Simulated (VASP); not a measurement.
# Shielding tensors and field gradients of ZrO2 (Cubic zirconia), part 4 of 4

Aim: NMR shielding tensors and field gradients of ZrO2 (Cubic zirconia). The cell is of the fluorite type, one of the forms listed for this formula, which need not be the common one. The start is a cell from a database of measured crystal structures.

VASP 6.6.1, plane waves and PAW; the level of theory is named at each step.

So far. Step 2 (Ground state): The cell has a gap of 3.39 eV on this mesh and a pressure of +7.1 GPa, which holds the misfit of the given cell and coordinates with this functional, and any error of cutoff, mesh and data sets. Spin-orbit coupling is left out, which can shift or reorder these edges.

The database entry behind the starting cell differs from later determinations by our own check (about 0.5 % short), so it need not match the best structure at ambient conditions.

### 4. Another functional, PAW release LDA 64 (continued)

Level of this step: chemical shifts by linear response (GIPAW), LDA; plane waves and PAW (Zr_sv, O) (VASP).

From OUTCAR (step 4):

```text
The static configuration has the point symmetry O_h .

 Found     29 irreducible k-points:

   NELECT =      24.0000    total number of electrons

  Total       -1.2166274     -1.2166274     -1.2166274      0.0000000     -0.0000000     -0.0000000
  in kB      -59.8279727    -59.8279727    -59.8279727      0.0000000     -0.0000000     -0.0000000
  external PRESSURE =     -59.8279727 kB  Pullay stress =       0.0000000 kB

 POSITION                                       TOTAL-FORCE (eV/Angst)
 -----------------------------------------------------------------------------------
      0.00000      0.00000      0.00000        -0.000000      0.000000      0.000000
      3.80250      3.80250      3.80250         0.000000      0.000000      0.000000
      1.26750      1.26750      1.26750        -0.000000     -0.000000     -0.000000
 -----------------------------------------------------------------------------------
    total drift:                                0.000000      0.000000      0.000000

  ORBITAL MAGNETIC SUSCEPTIBILITY, excluding core contribution
 -------------------------------------------------------------
  Approximate magnetic susceptibility, pGv (10^-6 cm^3/mole)
     1        -15.530239          0.000000          0.000000
     2         -0.000000        -15.530239         -0.000000
     3         -0.000000         -0.000000        -15.530239
 -------------------------------------------------------------
  Approximate magnetic susceptibility, vGv (10^-6 cm^3/mole)
     1         -9.387940          0.000000         -0.000000
     2          0.000000         -9.387940         -0.000000
     3         -0.000000          0.000000         -9.387940

  BDIR labels direction of applied magnetic field (i.e. B0)
  For BDIR==1, B0 along x-axis, etc.
  Induced field listed along cartesian directions for each BDIR
 ------------------------------------------------------------------------------------------
                 EXCLUDING G=0 CONTRIBUTION              INCLUDING G=0 CONTRIBUTION
 ------------------------------------------------------------------------------------------
  ion  BDIR            X           Y           Z                X           Y           Z
          (   iso_shield        span        skew ) (   iso_shield        span        skew )
 ------------------------------------------------------------------------------------------
    1     1    1763.4778      0.0000     -0.0000        1771.7605     -0.0000     -0.0000
          2       0.0000   1763.4778     -0.0000           0.0000   1771.7605     -0.0000
          3       0.0000     -0.0000   1763.4778           0.0000     -0.0000   1771.7605
          (    1763.4778      0.0000      0.0000 ) (    1771.7605      0.0000      0.0000 )

    2     1    -232.3531     -0.0000     -0.0000        -224.0704     -0.0000     -0.0000
          2       0.0000   -232.3531      0.0000           0.0000   -224.0704      0.0000
          3       0.0000      0.0000   -232.3531           0.0000      0.0000   -224.0704
          (    -232.3531      0.0000      0.0000 ) (    -224.0704      0.0000      0.0000 )

    3     1    -232.3531     -0.0000     -0.0000        -224.0704     -0.0000     -0.0000
          2       0.0000   -232.3531     -0.0000           0.0000   -224.0704     -0.0000
          3       0.0000      0.0000   -232.3531           0.0000      0.0000   -224.0704
          (    -232.3531      0.0000      0.0000 ) (    -224.0704      0.0000      0.0000 )
 ------------------------------------------------------------------------------------------

[... 10 parts as in an earlier step ...]

[... 1 further part left out ...]
```

This step gave:

```
free energy (TOTEN)            : -31.36 eV
Fermi energy                   : 7.240 eV
pressure                       : -5.983 GPa
gap on the k-mesh              : 3.262 eV
least direct gap on the k-mesh : 3.695 eV
```

Valence and core; the G = 0 term is that of a spherical sample. NMR shielding, by row:

| atom | isotropic shielding (ppm) | span (ppm) | skew | isotropic shielding without the G = 0 term (ppm) |
| --- | --- | --- | --- | --- |
| Zr1 | 1772 | 0 | - | 1763 |
| O2 | -224.1 | 0 | - | -232.4 |
| O3 | -224.1 | 0 | - | -232.4 |

Ordered as |Vzz| ≥ |Vxx| ≥ |Vyy|, the program's way. Electric field gradients, by row:

| atom | Vxx (V/Å²) | Vyy (V/Å²) | Vzz (V/Å²) | asymmetry |
| --- | --- | --- | --- | --- |
| Zr1 | 0 | 0 | 0 | - |
| O2 | 0.002 | 0.002 | -0.004 | - |
| O3 | 0.002 | 0.002 | -0.004 | - |

Against the first shielding run the largest change is -49.7 ppm, on Zr1.

### 5. Summary

This step: chemical shifts by linear response (GIPAW), PBE, LDA; plane waves and PAW (VASP 6.6.1).

Derived from the runs above.

Isotropic shieldings. Cost is wall time times ranks on a shared host. Shieldings by setting:

| run | ENCUT (eV) | k mesh | Zr1, Wyckoff letter a (ppm) | O2, Wyckoff letter c (ppm) | cost (core minutes) |
| --- | --- | --- | --- | --- | --- |
| first shielding run | 560 | 8x8x8 | 1821 | -194.9 | 8.93 |
| another functional | 560 | 8x8x8 | 1772 | -224.1 | 11.24 |

### 6. Results

```yaml
zr_isotropic_shielding: 1821.5 ppm
o_isotropic_shielding: -194.9 ppm
```

**Reading.** At PBE, in the first shielding run, the isotropic shieldings are Zr 1821.5 ppm; O -194.9 ppm. In the first shielding run all tensors are isotropic to 0.5 ppm, as the cubic site symmetry asks. In the undistorted cell the field gradients vanish by symmetry; what its table shows is numerical noise. Against the first shielding run, the one with another functional moves the shieldings by at most 50 ppm. Shifts were not obtained, since a shift is the shielding of a reference compound, computed alike, less these values. The G = 0 term is the part set by the sample's shape, taken here for a sphere. Spin-orbit effects on the shifts of and near heavy atoms are left out. No finer mesh was run, so convergence in it isn't shown. VASP's guide advises NLSPLINE for shieldings, which this input doesn't set; the effect wasn't tested. The cell is of the fluorite type, one of the forms listed for this formula, which need not be the common one. The given cell is kept, although it stands at +7.0 GPa at PBE and ENCUT = 560 eV, which holds the mismatch of the given cell with this functional, any error of the entry itself and any basis-set error.

Measured cost of this study's runs, whether or not they are used above (VASP, ZrO2, 3 atoms), all on 2 MPI ranks of Intel Xeon Platinum 8259CL at 2.50GHz (Skylake/Cascade Lake), shared host:

| run | level | k-mesh | cutoff | wall time |
| --- | --- | --- | --- | --- |
| SCF | PBE | 6×6×6 | 520 eV | 7.6 s |
| NMR shieldings and field gradients | PBE | 8×8×8 | 560 eV | 4.5 min |
| NMR shieldings and field gradients | LDA | 8×8×8 | 560 eV | 5.6 min |

[Lines on the potential files, build, host, timing and source positions are cut from VASP's logs without a mark.]

[Logs are printed without paths, hosts, clocks, repeated set-up lines and the standing remarks that a program may print on its own settings, such as how far it seeks lower states.]

[Hosts, paths, dates, database ids (printed as entryN), source tags and the programs' standing remarks are cut or masked in the printed files.]
